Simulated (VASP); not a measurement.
# BPO4: NMR shieldings

Wanted: the shieldings and field gradients at the nuclei of BPO4. The cell has space group P3_121. The start is a cell from a database of measured crystal structures.

Method: LDA; plane waves and PAW (P, O, B), in the first sound run; inputs show where later runs differ, in VASP 6.6.1.

## (1) The structure

Symmetry: P3_121, No. 152, trigonal system. Conventional cell: a = 4.461 Å, b = 4.461 Å, c = 9.900 Å, α = 90.00°, β = 90.00°, γ = 120.00°. Nearest to P lie 4 O at 1.51 to 1.53 Å. Nearest to O lie 1 B at 1.45 Å and 1 P at 1.53 Å. O has 1 B at 1.47 Å and 1 P at 1.51 Å nearest. Nearest to B lie 4 O at 1.45 to 1.47 Å. Farther neighbours and most contacts between anions are not listed.

## (2) Ground state

A ground-state run shows first whether the cell has a gap, which the next steps need; its size sets how fine their mesh has to be.

Input file INCAR:

```
SYSTEM = BPO4
PREC = Accurate
ENCUT = 520
EDIFF = 1E-07
NELM = 100
ISMEAR = 0
SIGMA = 0.01
LREAL = .FALSE.
ALGO = Normal
GGA = CA
NBANDS = 66
LORBIT = 11
LWAVE = .FALSE.
LCHARG = .FALSE.
KPAR = 4
NCORE = 2
```

Input file POSCAR:

```
BPO4
1.0
    4.4605000000      0.0000000000      0.0000000000
   -2.2302500000      3.8629063136      0.0000000000
    0.0000000000      0.0000000000      9.9000000000
P O B
3 12 3
Direct
    0.5361000000      0.5361000000      0.5000000000
    0.0000000000      0.4639000000      0.1666666667
    0.4639000000      0.0000000000      0.8333333333
    0.5931000000      0.8646000000      0.9484333333
    0.1354000000      0.7285000000      0.2817666667
    0.2715000000      0.4069000000      0.6151000000
    0.8646000000      0.5931000000      0.0515666667
    0.7285000000      0.1354000000      0.7182333333
    0.4069000000      0.2715000000      0.3849000000
    0.5948000000      0.8768000000      0.4439433333
    0.1232000000      0.7180000000      0.7772766667
    0.2820000000      0.4052000000      0.1106100000
    0.8768000000      0.5948000000      0.5560566667
    0.7180000000      0.1232000000      0.2227233333
    0.4052000000      0.2820000000      0.8893900000
    0.5362000000      0.5362000000      0.0000000000
    0.0000000000      0.4638000000      0.6666666667
    0.4638000000      0.0000000000      0.3333333333
```

Input file KPOINTS:

```
Automatic mesh
0
Gamma
5 5 2
0 0 0
```

Potentials, in the order of the species: P, O and B (PBE family, release 64).

Launch:

```console
mpirun -np 8 vasp_std
```

What it wrote:

```text
[banner, memory and clock lines left out]
running    8 mpi-ranks, on    1 nodes
 distrk:  each k-point on    2 cores,    4 groups
 distr:  one band on    2 cores,    1 groups

 POSCAR found type information on POSCAR P O B
 POSCAR found :  3 types and      18 ions
|                                                                             |
|               ----> ADVICE to this user running VASP <----                  |
|                                                                             |
|     You have a (more or less) 'large supercell' and for larger cells it     |
|     might be more efficient to use real-space projection operators.         |
|     Therefore, try LREAL= Auto in the INCAR file.                           |
|     Mind: For very accurate calculation, you might also keep the            |
|     reciprocal projection scheme (i.e. LREAL=.FALSE.).                      |
|                                                                             |

|                                                                             |
|               ----> ADVICE to this user running VASP <----                  |
|                                                                             |
|     You enforced a specific xc type in the INCAR file but a different       |
|     [... a line on the potential file left out ...]
|     I HOPE YOU KNOW WHAT YOU ARE DOING!                                     |
|                                                                             |

 LDA part: xc-table for (Slater(with rela. corr.)+CA(PZ))
 , standard interpolation
 POSCAR, INCAR and KPOINTS ok, starting setup
 FFT: planning ... GRIDC
 FFT: planning ... GRID_SOFT
 FFT: planning ... GRID
 WAVECAR not read
 entering main loop
       N       E                     dE             d eps       ncg     rms          rms(c)
DAV:   1     0.547079203822E+03    0.54708E+03   -0.53444E+04  1328   0.141E+03
DAV:   2    -0.131294933269E+03   -0.67837E+03   -0.65792E+03  1600   0.333E+02
DAV:   3    -0.164913969634E+03   -0.33619E+02   -0.33398E+02  1656   0.756E+01
DAV:   4    -0.165326343741E+03   -0.41237E+00   -0.41137E+00  1624   0.912E+00
DAV:   5    -0.165333169495E+03   -0.68258E-02   -0.68208E-02  1600   0.112E+00    0.386E+01
DAV:   6    -0.151739940248E+03    0.13593E+02   -0.44964E+01  1574   0.269E+01    0.191E+01
DAV:   7    -0.151539370749E+03    0.20057E+00   -0.22066E+00  1568   0.545E+00    0.494E+00
DAV:   8    -0.151450909895E+03    0.88461E-01   -0.10427E-01  1632   0.150E+00    0.190E+00
DAV:   9    -0.151433982697E+03    0.16927E-01   -0.25687E-02  1632   0.717E-01    0.216E-01
DAV:  10    -0.151434030898E+03   -0.48201E-04   -0.80327E-04  1592   0.118E-01    0.108E-01
DAV:  11    -0.151434068837E+03   -0.37939E-04   -0.95414E-05  1616   0.480E-02    0.169E-02
DAV:  12    -0.151434069332E+03   -0.49537E-06   -0.78207E-06  1600   0.132E-02    0.813E-03
DAV:  13    -0.151434070072E+03   -0.73962E-06   -0.12122E-06  1592   0.517E-03    0.151E-03
DAV:  14    -0.151434070046E+03    0.26148E-07   -0.89053E-08  1024   0.238E-03
   1 F= -.15143407E+03 E0= -.15143407E+03  d E =-.970103E-18
```

Elapsed: 41 s, on 8 MPI ranks of Intel Xeon Platinum 8259CL at 2.50GHz (Skylake/Cascade Lake), shared host; peak memory 1.7 GiB; 5.4 min of CPU time.

The logs omit lines about the potential files and the build; timing stands in the text.

From OUTCAR (step 2):

```text
ion  position               nearest neighbor table
   1  0.536  0.536  0.500-  13 1.51  10 1.51   6 1.53   9 1.53
   2  0.000  0.464  0.167-  14 1.51  12 1.51   7 1.53   5 1.53
   3  0.464  0.000  0.833-  11 1.51  15 1.51   8 1.53   4 1.53
   4  0.593  0.865  0.948-  16 1.45   3 1.53
   5  0.135  0.728  0.282-  18 1.45   2 1.53
   6  0.272  0.407  0.615-  17 1.45   1 1.53
   7  0.865  0.593  0.052-  16 1.45   2 1.53
   8  0.728  0.135  0.718-  17 1.45   3 1.53
   9  0.407  0.272  0.385-  18 1.45   1 1.53
  10  0.595  0.877  0.444-  18 1.47   1 1.51
  11  0.123  0.718  0.777-  17 1.47   3 1.51
  12  0.282  0.405  0.111-  16 1.47   2 1.51
  13  0.877  0.595  0.556-  17 1.47   1 1.51
  14  0.718  0.123  0.223-  18 1.47   2 1.51
  15  0.405  0.282  0.889-  16 1.47   3 1.51
  16  0.536  0.536  0.000-   7 1.45   4 1.45  12 1.47  15 1.47
  17  0.000  0.464  0.667-   8 1.45   6 1.45  13 1.47  11 1.47
  18  0.464  0.000  0.333-   5 1.45   9 1.45  14 1.47  10 1.47

  LATTYP: Found a hexagonal cell.
 ALAT       =     4.4605000000
 C/A-ratio  =     2.2194821208

 Subroutine GETGRP returns: Found  6 space group operations
 (whereof  2 operations were pure point group operations)

The static configuration has the point symmetry C_2 .
 The point group associated with its full space group is D_3 .

 Found     10 irreducible k-points:

   k-points           NKPTS =     10   k-points in BZ     NKDIM =     10   number of bands    NBANDS=     66

   dimension x,y,z NGX =    36 NGY =   36 NGZ =   80
   dimension x,y,z NGXF=    72 NGYF=   72 NGZF=  160

   ENCUT  =  520.0 eV  38.22 Ry    6.18 a.u.   8.29  8.29 18.41*2*pi/ulx,y,z

   NELECT =      96.0000    total number of electrons

 k-points in reciprocal lattice and weights: Automatic mesh
   0.00000000  0.00000000  0.00000000       0.020
   0.20000000 -0.00000000  0.00000000       0.120
   0.40000000  0.00000000  0.00000000       0.120
   0.20000000  0.20000000  0.00000000       0.120
   0.40000000  0.20000000  0.00000000       0.120
   0.00000000  0.00000000  0.50000000       0.020
   0.20000000 -0.00000000  0.50000000       0.120
   0.40000000  0.00000000  0.50000000       0.120
   0.20000000  0.20000000  0.50000000       0.120
   0.40000000  0.20000000  0.50000000       0.120

 average (electrostatic) potential at core
       1 -86.7895       2 -86.7895       3 -86.7895       4 -71.8259       5 -71.8259
       6 -71.8259       7 -71.8259       8 -71.8259       9 -71.8259      10 -71.8239
      11 -71.8239      12 -71.8239      13 -71.8239      14 -71.8239      15 -71.8239
      16 -30.0286      17 -30.0286      18 -30.0286

 E-fermi :   1.9420

 k-point     1 :       0.0000    0.0000    0.0000
  band No.  band energies     occupation
    ...
     44       1.3966      2.00000
     45       1.3966      2.00000
     46       1.5052      2.00000
     47       1.5052      2.00000
     48       1.7785      2.00000
     49       9.1398      0.00000
     50       9.8108      0.00000
     51      10.2826      0.00000
     52      10.2826      0.00000
     53      10.9821      0.00000
    ...

 k-point     2 :       0.2000   -0.0000    0.0000
  band No.  band energies     occupation
    ...
     44       1.2620      2.00000
     45       1.2692      2.00000
     46       1.5670      2.00000
     47       1.6384      2.00000
     48       1.7342      2.00000
     49       9.7279      0.00000
     50      10.0953      0.00000
     51      10.4057      0.00000
     52      10.4462      0.00000
     53      10.8471      0.00000
    ...

 k-point     3 :       0.4000    0.0000    0.0000
  band No.  band energies     occupation
    ...
     44       1.0238      2.00000
     45       1.1939      2.00000
     46       1.5582      2.00000
     47       1.7674      2.00000
     48       1.7936      2.00000
     49      10.5338      0.00000
     50      10.5690      0.00000
     51      10.7729      0.00000
     52      10.8746      0.00000
     53      11.0451      0.00000
    ...

  Total        0.7621825      0.7621825     -0.8670628      0.0000000      0.0000000      0.0000000
  in kB        7.1587409      7.1587409     -8.1438211      0.0000000      0.0000000      0.0000000
  external PRESSURE =       2.0578869 kB  Pullay stress =       0.0000000 kB

  energy-cutoff  :      520.00
  volume of cell :      170.58
      direct lattice vectors                 reciprocal lattice vectors
     4.460500000  0.000000000  0.000000000     0.224190113  0.129436222  0.000000000
    -2.230250000  3.862906314  0.000000000     0.000000000  0.258872444  0.000000000
     0.000000000  0.000000000  9.900000000     0.000000000  0.000000000  0.101010101

 POSITION                                       TOTAL-FORCE (eV/Angst)
 -----------------------------------------------------------------------------------
      1.19564      2.07090      4.95000        -0.202734     -0.351146     -0.000000
     -1.03461      1.79200      1.65000        -0.202734      0.351146     -0.000000
      2.06923      0.00000      8.25000         0.405469     -0.000000     -0.000000
      0.71725      3.33987      9.38949         0.094300     -0.043812      0.099398
     -1.02079      2.81413      2.78949        -0.009208      0.103572      0.099398
      0.30354      1.57182      6.08949        -0.085092     -0.059760      0.099398
      2.53379      2.29109      0.51051        -0.085092      0.059760     -0.099398
      2.94750      0.52304      7.11051         0.094300      0.043812     -0.099398
      1.20946      1.04878      3.81051        -0.009208     -0.103572     -0.099398
      0.69762      3.38700      4.39504        -0.356101      0.574870     -0.459161
     -1.05179      2.77357      7.69504        -0.319802     -0.595828     -0.459161
      0.35416      1.56525      1.09504         0.675903      0.020958     -0.459161
      2.58441      2.29766      5.50496         0.675903     -0.020958      0.459161
      2.92787      0.47591      2.20496        -0.356101     -0.574870      0.459161
      1.17846      1.08934      8.80496        -0.319802      0.595828      0.459161
      1.19586      2.07129      0.00000        -0.106182     -0.183912     -0.000000
     -1.03439      1.79162      6.60000        -0.106182      0.183912     -0.000000
      2.06878      0.00000      3.30000         0.212363     -0.000000     -0.000000
 -----------------------------------------------------------------------------------
    total drift:                               -0.000003     -0.000005      0.000000

  FREE ENERGIE OF THE ION-ELECTRON SYSTEM (eV)
  ---------------------------------------------------
  free  energy   TOTEN  =      -151.4340700455 eV

  energy  without entropy=     -151.4340700455  energy(sigma->0) =     -151.43407005

 total charge
# of ion       s       p       d       tot
------------------------------------------
    1        0.897   1.537   0.000   2.434
    2        0.897   1.537   0.000   2.434
    3        0.897   1.537   0.000   2.434
    4        1.541   3.701   0.000   5.242
    5        1.541   3.701   0.000   5.242
    6        1.541   3.701   0.000   5.242
    7        1.541   3.701   0.000   5.242
    8        1.541   3.701   0.000   5.242
    9        1.541   3.701   0.000   5.242
   10        1.542   3.703   0.000   5.246
   11        1.542   3.703   0.000   5.246
   12        1.542   3.703   0.000   5.246
   13        1.542   3.703   0.000   5.246
   14        1.542   3.703   0.000   5.246
   15        1.542   3.703   0.000   5.246
   16        0.638   1.323   0.000   1.960
   17        0.638   1.323   0.000   1.960
   18        0.638   1.323   0.000   1.960
--------------------------------------------------
tot         23.105  53.004   0.000  76.110

[... 3 further parts left out ...]
```

The gap is read on the k-mesh alone, so it is an upper bound where the band edges lie off the mesh. The PAW data sets were made with PBE, though LDA sets exist; this is a small mismatch.

A gap read on the k-mesh alone can miss the band edges.

This step gave:

```yaml
free_energy_toten: -151.4341 eV
fermi_energy: 1.942 eV
pressure: 0.2058 GPa
gap_on_the_k_mesh: 7.256 eV
least_direct_gap_on_the_k_mesh: 7.361 eV
```

The cell has a gap of 7.26 eV on this mesh. Forces of up to 0.82 eV/Å remain in these settings, with PBE data sets under LDA.

(Continued in part 2 of 3.)

[Lines on the potential files, build, host, timing and source positions are cut from VASP's logs without a mark.]

[Logs are printed without paths, hosts, clocks, repeated set-up lines and the standing remarks that a program may print on its own settings, such as how far it seeks lower states.]

[Hosts, paths, dates, database ids (printed as entryN), source tags and the programs' standing remarks are cut or masked in the printed files.]
